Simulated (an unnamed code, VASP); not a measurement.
# H2C4SCl2O2 (C2/c): VASP beside the unnamed code

One calculation is typed for both programs; each brings its own data sets. How far apart do they land? The cell is taken from a series of runs on this material, whose earlier steps may have relaxed, scaled, displaced or heated it; both programs get it as it stands.

Calculated with the unnamed code; plane waves, with VASP 6.6.1 beside it; PBE with D3(BJ).

## 1. The starting structure

The cell holds 176 atoms: 32 H, 64 C, 16 S, 32 Cl and 32 O. Its edges and angles: a = 15.395 Å, b = 10.296 Å, c = 17.060 Å, α = 90.0°, β = 91.2°, γ = 90.0°. It derives from H2C4SCl2O2 (C2/c), repeated 2×1×2. As first built, before any earlier steps moved the atoms or strained the cell (in the runner's words): H2C4SCl2O2, space group C2/c, measured structure (Crystallography Open Database), 2 x 1 x 2 conventional cells; every coordinate displaced by a Gaussian of 0.01 A; bonds to H set to neutron lengths (C-H 1.089, N-H 1.015, O-H 0.983, B-H 1.19 A) where the measured ones are shorter.

## 2. VASP: single point, PBE with D3(BJ)

A single point takes one fixed geometry, so differences don't come from the geometry; what else differs is listed under the comparison.

Lines of VASP's logs that name or quote its potential files are left out.

INCAR

```
SYSTEM = H2C4SCl2O2
PREC = Accurate
ENCUT = 600
EDIFF = 1E-06
NELM = 120
ISMEAR = 0
SIGMA = 0.01
LREAL = Auto
ALGO = Normal
GGA = PE
IVDW = 12
NBANDS = 523
LORBIT = 11
LWAVE = .FALSE.
LCHARG = .FALSE.
ISIF = 2
LASPH = .TRUE.
GGA_COMPAT = .FALSE.
EFERMI = MIDGAP
```

POSCAR

```
H2C4SCl2O2
1.0
   15.3946100000      0.0007100000     -0.1144300000
    0.0004900000     10.2955300000      0.0008500000
   -0.2170300000      0.0014000000     17.0581200000
H C S Cl O
32 64 16 32 32
Direct
    0.3238100000      0.3334800000      0.0864800000
    0.1769500000      0.3331900000      0.1633500000
    0.0737400000      0.8336000000      0.0864600000
    0.4262900000      0.8335000000      0.1634800000
    0.1765500000      0.6667200000      0.4134300000
    0.3234600000      0.6667900000      0.3366300000
    0.4266500000      0.1666500000      0.4134300000
    0.0735200000      0.1665200000      0.3365600000
    0.3233400000      0.3333300000      0.5866200000
    0.1764300000      0.3335100000      0.6634100000
    0.0735100000      0.8334900000      0.5864200000
    0.4264300000      0.8335500000      0.6634200000
    0.1764100000      0.6665900000      0.9133600000
    0.3233300000      0.6667700000      0.8365800000
    0.4266700000      0.1666500000      0.9133500000
    0.0735300000      0.1666600000      0.8366800000
    0.8234000000      0.3334800000      0.0865900000
    0.6765100000      0.3336000000      0.1634200000
    0.5731600000      0.8331200000      0.0866200000
    0.9268200000      0.8333900000      0.1632400000
    0.6766500000      0.6665200000      0.4134600000
    0.8235000000      0.6665700000      0.3365700000
    0.9266500000      0.1665400000      0.4134100000
    0.5735200000      0.1666200000      0.3365700000
    0.8232700000      0.3333400000      0.5866200000
    0.6764100000      0.3335200000      0.6635100000
    0.5733300000      0.8333900000      0.5866100000
    0.9266800000      0.8333400000      0.6633300000
    0.6765000000      0.6663900000      0.9135300000
    0.8233800000      0.6665600000      0.8367000000
[... 140 atom lines left out ...]
    0.9582800000      0.2358800000      0.5613800000
    0.5417400000      0.2358300000      0.6886900000
    0.7917500000      0.2640400000      0.9386900000
    0.7084500000      0.2640400000      0.8114000000
    0.5417000000      0.7641100000      0.9386300000
    0.9583000000      0.7642800000      0.8113900000
```

KPOINTS

```
Automatic mesh
0
Gamma
1 1 1
0 0 0
```

Potentials, in the order of the species: H, C, S, Cl and O (PBE family, release 64).

Run with:

```sh
$ export OMP_NUM_THREADS=3
$ mpirun -np 1 vasp_gam
```

Numbers of over 12 decimals in the logs are rounded to 6 here.

Log:

```text
[banner, memory and clock lines left out]
running    1 mpi-ranks, on    1 nodes
[...]
Offloading initialized ...    1 GPUs detected
[...]
LDA part: xc-table for (Slater+PW92), standard interpolation
 POSCAR, INCAR and KPOINTS ok, starting setup
[...]
entering main loop
       N       E                     dE             d eps       ncg     rms          rms(c)
DAV:   1     0.877906393630E+04    0.87791E+04   -0.45479E+05  1062   0.161E+03
DAV:   2     0.508494602845E+02   -0.87282E+04   -0.83559E+04  1572   0.344E+02
DAV:   3    -0.108251543103E+04   -0.11334E+04   -0.11185E+04  1220   0.134E+02
DAV:   4    -0.111960295341E+04   -0.37088E+02   -0.36824E+02  1284   0.254E+01
[...]
DAV:  16    -0.101024510354E+04   -0.28124E-05   -0.48253E-06  1148   0.360E-03    0.979E-03
DAV:  17    -0.101024510679E+04   -0.32453E-05   -0.30353E-06   924   0.271E-03    0.223E-03
DAV:  18    -0.101024510676E+04    0.29100E-07   -0.52119E-07   628   0.137E-03
   1 F= -.10288667E+04 E0= -.10288667E+04  d E =0.000000E+00
```

OUTCAR, selected parts (step 2):

```text
  FREE ENERGIE OF THE ION-ELECTRON SYSTEM (eV)
  ---------------------------------------------------
  free  energy   TOTEN  =     -1028.8667375907 eV

  energy  without entropy=    -1028.8667375907  energy(sigma->0) =    -1028.86673759
```

The run ends at a pressure of -0.57 GPa, with forces up to 0.23 eV/Å.

## 3. The unnamed code: single point, PBE with D3(BJ)

The unnamed code runs on its default PAW (the set named soft_2) files.

The same cell, functional and mesh now go to the unnamed code, which takes its cutoff from its data sets.

input.yaml

```yaml
crystal:
  lattice:
    - [15.39461, 0.00071, -0.11443]
    - [0.00049, 10.29553, 0.00085]
    - [-0.21703, 0.0014, 17.05812]
  atoms:
    - { symbol: H, position: [0.32381, 0.33348, 0.08648] }
    - { symbol: H, position: [0.17695, 0.33319, 0.16335] }
    - { symbol: H, position: [0.07374, 0.8336, 0.08646] }
    - { symbol: H, position: [0.42629, 0.8335, 0.16348] }
    - { symbol: H, position: [0.17655, 0.66672, 0.41343] }
    - { symbol: H, position: [0.32346, 0.66679, 0.33663] }
    - { symbol: H, position: [0.42665, 0.16665, 0.41343] }
    - { symbol: H, position: [0.07352, 0.16652, 0.33656] }
    - { symbol: C, position: [0.07237, 0.0415, 0.0877] }
    - { symbol: C, position: [0.42778, 0.04139, 0.16226] }
    - { symbol: C, position: [0.32238, 0.54137, 0.08771] }
    - { symbol: C, position: [0.17801, 0.5411, 0.16211] }
    - { symbol: C, position: [0.4279, 0.95875, 0.41222] }
    - { symbol: C, position: [0.07224, 0.95861, 0.33777] }
    - { symbol: C, position: [0.17787, 0.45883, 0.41227] }
    - { symbol: C, position: [0.32224, 0.45888, 0.33785] }
    - { symbol: C, position: [0.04133, 0.92267, 0.10369] }
    - { symbol: C, position: [0.45874, 0.92253, 0.14625] }
    - { symbol: C, position: [0.29139, 0.42252, 0.10373] }
    - { symbol: C, position: [0.20921, 0.42237, 0.14611] }
    - { symbol: C, position: [0.459, 0.07753, 0.3962] }
    - { symbol: C, position: [0.04116, 0.07741, 0.35378] }
    - { symbol: C, position: [0.20894, 0.57763, 0.39623] }
    - { symbol: C, position: [0.29112, 0.57766, 0.35386] }
    - { symbol: S, position: [0.2501, 0.66341, 0.12491] }
    - { symbol: S, position: [0.00015, 0.16359, 0.12495] }
    - { symbol: S, position: [0.25009, 0.33667, 0.37508] }
    - { symbol: S, position: [3.0e-05, 0.83644, 0.37495] }
    - { symbol: Cl, position: [0.16294, 0.08929, 0.04099] }
    - { symbol: Cl, position: [0.33728, 0.0893, 0.20903] }
[... 140 atom lines left out ...]
    - { symbol: O, position: [0.95828, 0.23588, 0.56138] }
    - { symbol: O, position: [0.54174, 0.23583, 0.68869] }
    - { symbol: O, position: [0.79175, 0.26404, 0.93869] }
    - { symbol: O, position: [0.70845, 0.26404, 0.8114] }
    - { symbol: O, position: [0.5417, 0.76411, 0.93863] }
    - { symbol: O, position: [0.9583, 0.76428, 0.81139] }
kpoints:
  mp_grid: { grid: [1, 1, 1] }
hamiltonian:
  xc: pbe
  dispersion: d3bj
scf:
  occupations: { method: fixed }
output:
  forces: true
  stress: true
  populations: intrinsic
  dos:
    method: { smearing: { sigma: 0.15 } }
    de: 0.1
    projected: { site_lists: { C: [C], Cl: [Cl], H: [H], O: [O], S: [S] } }
  eigenvalues: true
  write_density: true
  write_potential: true
  volumetric_format: npy
```

Run with:

```sh
$ dft run input.yaml --threads 4 --pin off --max-ram 8192MiB --backend cpu --events-out ev --progress --plain --runs-dir out
```

Log:

```text
Engine: dft, aarch64-unknown-linux-gnu
Pseudopotentials: kind: paw
Pseudopotential: H, paw, valence charge 1, recommended cutoff 420 eV (normal), H.paw
Pseudopotential: C, paw, valence charge 4, recommended cutoff 420 eV (normal), C.paw
Pseudopotential: S, paw, valence charge 6, recommended cutoff 420 eV (normal), S.paw
Pseudopotential: Cl, paw, valence charge 7, recommended cutoff 420 eV (normal), Cl.paw
Pseudopotential: O, paw, valence charge 6, recommended cutoff 420 eV (normal), O.paw
Functional definition: PBE
  parameter kappa = 0.804
  parameter beta = 0.066725
  exchange = pbe_x(kappa = kappa, mu = beta*pi^2/3)
  correlation = pbe_c(beta = beta)
Crystal: 176 atoms, lattice volume = 2703.382 Å³
Basis set: ecut = 420 eV, 52845 PW (Γ), exchange–correlation on 216×144×240 points (8 copies of the dense FFT grid, shifted against one another)
Bands: 576, of which v1, the nominal top of the filled ones, is band 400 counted from 1 (399 counted from 0)
Symmetry: 1 space group operations
Space group: P1 (ITA 1), of the structure as read, at distance tolerance 1.4e-4 Å
k-points: 1
Non-local potential: H, projectors of the file, l = 0: 2, l = 1: 1
Non-local potential: C, projectors of the file, l = 0: 2, l = 1: 2, l = 2: 1
Non-local potential: S, projectors of the file, l = 0: 2, l = 1: 2, l = 2: 2
Non-local potential: Cl, projectors of the file, l = 0: 2, l = 1: 2, l = 2: 2
Non-local potential: O, projectors of the file, l = 0: 2, l = 1: 2, l = 2: 1
PAW form: soft (Blöchl's): semilocal exchange-correlation on the pseudo side does not see the compensation charge
PAW one-centre angular grid: H, 110 points (default); XC on 64 Gauss nodes
PAW one-centre angular grid: C, 110 points (default); XC on 64 Gauss nodes
PAW one-centre angular grid: S, 110 points (default); XC on 64 Gauss nodes
PAW one-centre angular grid: Cl, 110 points (default); XC on 64 Gauss nodes
PAW one-centre angular grid: O, 110 points (default); XC on 64 Gauss nodes
Initial density: superposition of atomic densities (neutral atoms: chi_scale 0, normalization atom), corrected by the library's trained network
Initial wavefunctions: pseudopotential atomic-orbital guess
Functional: x = pbe(κ = 0.804, μ = 0.219515), c = pbe(β = 0.066725)
SCF iter   1: F=—  HF=-83668.979379 eV  |F-HF|=—  |Δ(HF+E_count)|=         —  Δρ=6.51e-3  dr2=1.30e0  ethr=1.77e-3  ⟨swp⟩=5.0  Hψ=2248  notcnv=0  defer=161
preconditioner: auto → Resta (q_TF=auto, 2.227 Å⁻¹)  ε∞=3.1  [insulator: Δε(μ)=2.268 eV  Ē_g=13.541 eV  n_scr=498 (ndim 8)  ℏωp=19.8 eV  f_vac=0.142  ε∞_Penn≈3.1]
SCF iter   2: F=—  HF=-83668.601888 eV  |F-HF|=—  |Δ(HF+E_count)|=   3.77e-1  Δρ=3.46e-3  dr2=2.06e-1  ethr=1.62e-4  ⟨swp⟩=2.0  Hψ=906  notcnv=0  defer=171
SCF iter   3: F=—  HF=-83668.613950 eV  |F-HF|=—  |Δ(HF+E_count)|=   1.21e-2  Δρ=1.58e-3  dr2=5.97e-2  ethr=2.57e-5  ⟨swp⟩=2.0  Hψ=821  notcnv=0  defer=171
SCF iter   4: F=—  HF=-83668.610240 eV  |F-HF|=—  |Δ(HF+E_count)|=   3.71e-3  Δρ=4.13e-4  dr2=3.56e-3  ethr=7.46e-6  ⟨swp⟩=2.0  Hψ=819  notcnv=0  defer=173
SCF iter   5: F=—  HF=-83668.611746 eV  |F-HF|=—  |Δ(HF+E_count)|=   1.51e-3  Δρ=1.35e-4  dr2=4.28e-4  ethr=4.45e-7  ⟨swp⟩=2.0  Hψ=642  notcnv=0  defer=171
SCF iter   6: F=—  HF=-83668.611991 eV  |F-HF|=—  |Δ(HF+E_count)|=   2.45e-4  Δρ=4.27e-5  dr2=4.78e-5  ethr=5.34e-8  ⟨swp⟩=2.0  Hψ=816  notcnv=0  defer=160
SCF iter   7: F=—  HF=-83668.616037 eV  |F-HF|=—  |Δ(HF+E_count)|=   4.05e-3  Δρ=1.62e-5  dr2=8.20e-6  ethr=5.97e-9  ⟨swp⟩=2.0  Hψ=784  notcnv=0  defer=160
SCF iter   8: F=—  HF=-83668.616041 eV  |F-HF|=—  |Δ(HF+E_count)|=   3.93e-6  Δρ=5.23e-6  dr2=9.17e-7  ethr=1.03e-9  ⟨swp⟩=2.0  Hψ=736  notcnv=0  defer=160
SCF iter   9: F=-83668.616042 eV  HF=-83668.616042 eV  |F-HF|=6.09e-8  |Δ(HF+E_count)|=   5.76e-7  Δρ=1.70e-6  dr2=8.69e-8  ethr=1.25e-11  ⟨swp⟩=20.0  Hψ=5925  notcnv=0
SCF 1 converged in 9 iterations: F = -83668.616042 eV  dr2 = 8.69e-8
  greatest PAW one-centre occupation: 0.909 electrons in one spin orbital (limit 2), on the Cl atom at site 30 (counted from 0), in its partial waves of l = 0
SCF converged after 9 iterations
Free energy (F): -83668.616042 eV
Harris-Foulkes:  -83668.616042 eV  (|F-HF|=6.09e-8)
Internal energy: -83668.616042 eV  (E = F + TS)
E sigma→0 (E₀):  -83668.616042 eV
Fermi energy:    1.810673 eV
--- Per-component energies (eV) ---
  E_band       = -4943.296639
  E_kinetic    = 18783.914206
  E_local      = -47570.567881  (includes V_loc(G=0)·N_el)
  E_nonlocal   = 4682.277719
  E_hartree    = 16589.280512
  E_xc         = -10659.486262
  E_vxc        = -12433.514506  (∫ρ·V_xc dr)
  E_paw        = -42136.255684  (= ΣΔE_a)
  E_vpaw       = -1584.012921  (= ΣTr[D̂ρ^β])
  E_aug_tail   = 0.037944  (compensation charges beyond the density's cutoff)
  E_ewald      = -23339.191714
  E_disp       = -18.624880  (pairwise vdW)
  E_smearing   = -0.000000  (= −TS)
[...]
--- intrinsic populations: 176 sites ---
  site symbol       q [e]
     0      H      0.7771
     1      H      0.7772
     2      H      0.7771
     3      H      0.7771
     4      H      0.7772
     5      H      0.7772
     6      H      0.7772
     7      H      0.7771
     8      C      4.2756
     9      C      4.2756
    10      C      4.2756
    11      C      4.2754
    12      C      4.2755
    13      C      4.2755
    14      C      4.2755
    15      C      4.2755
    16      C      4.1696
    17      C      4.1696
    18      C      4.1696
    19      C      4.1697
    20      C      4.1697
    21      C      4.1697
    22      C      4.1697
    23      C      4.1696
[...]
168      O      6.8608
   169      O      6.8608
   170      O      6.8608
   171      O      6.8607
   172      O      6.8607
   173      O      6.8608
   174      O      6.8608
   175      O      6.8607
  spilling = -0.000000 (of n_electrons = 800.000000)
```

Run time: 74 s. Hardware: 4 threads of Arm Neoverse V2, shared host; peak memory 4.1 GiB.

## 4. Differences

Known differences besides the potentials themselves: fixed occupations in the unnamed code, narrow Gaussian smearing in VASP; the cutoff is 420 eV in the unnamed code and 600 eV in VASP (PREC = Accurate, projectors in real space). Total energies have different zeros and are not compared.

Both answers:

| quantity | unnamed code | VASP | difference |
| --- | --- | --- | --- |
| pressure (GPa) | 0.00 | -0.57 | +0.56 |
| gap on the k mesh (eV) | 2.202 | 2.208 | -0.006 |

Forces on 9 of the 176 atoms, those with the largest forces and the largest differences (eV/Å; atoms numbered as in POSCAR):

| atom | unnamed code x, y, z | VASP x, y, z |
| --- | --- | --- |
| O146 | 0.002, -0.004, -0.005 | -0.101, -0.110, -0.179 |
| O150 | -0.002, 0.004, 0.002 | 0.100, 0.110, 0.176 |
| O153 | -0.005, 0.001, -0.004 | 0.098, -0.106, 0.172 |
| O154 | 0.000, -0.005, -0.005 | -0.102, -0.111, -0.179 |
| O157 | 0.002, 0.003, -0.002 | -0.101, 0.109, -0.177 |
| O159 | 0.001, 0.004, -0.005 | -0.099, 0.110, -0.177 |
| O161 | -0.002, -0.005, 0.004 | 0.101, -0.111, 0.179 |
| O162 | 0.004, -0.001, 0.001 | -0.099, -0.108, -0.174 |
| O173 | 0.003, 0.002, -0.001 | -0.100, 0.108, -0.176 |

The forces differ by 87 meV/Å r.m.s., where the r.m.s. force is 0.003 eV/Å in the unnamed code and 0.087 eV/Å in VASP: the atoms lie near their places of rest in the unnamed code, so a percentage would say little (all taken over all components). A gap on the mesh is an upper bound, since the band edges may lie between its points.

## 5. Summary of results

| Property | Result |
| --- | --- |
| r.m.s. force difference (single point, PBE with D3(BJ)) | 87 meV/Å |
| difference in pressure (single point, PBE with D3(BJ)) | 0.56 GPa |

In words: The r.m.s. force difference is 87 meV/Å (single point, PBE with D3(BJ)), beyond the 12 meV/Å picked in this series as the mark of a large difference. What causes the difference of the single point, PBE with D3(BJ) pair stays open here. How closely two codes agree says nothing of how well the functional describes the real material.

[Lines on the potential files, build, host, timing and source positions are cut from VASP's logs without a mark.]

[Logs are printed without paths, hosts, clocks, repeated set-up lines and the standing remarks that a program may print on its own settings, such as how far it seeks lower states.]

[Hosts, paths, dates, database ids (printed as entryN), source tags and the programs' standing remarks are cut or masked in the printed files.]

[VASP runs that did not converge can be left out without a line of their own.]
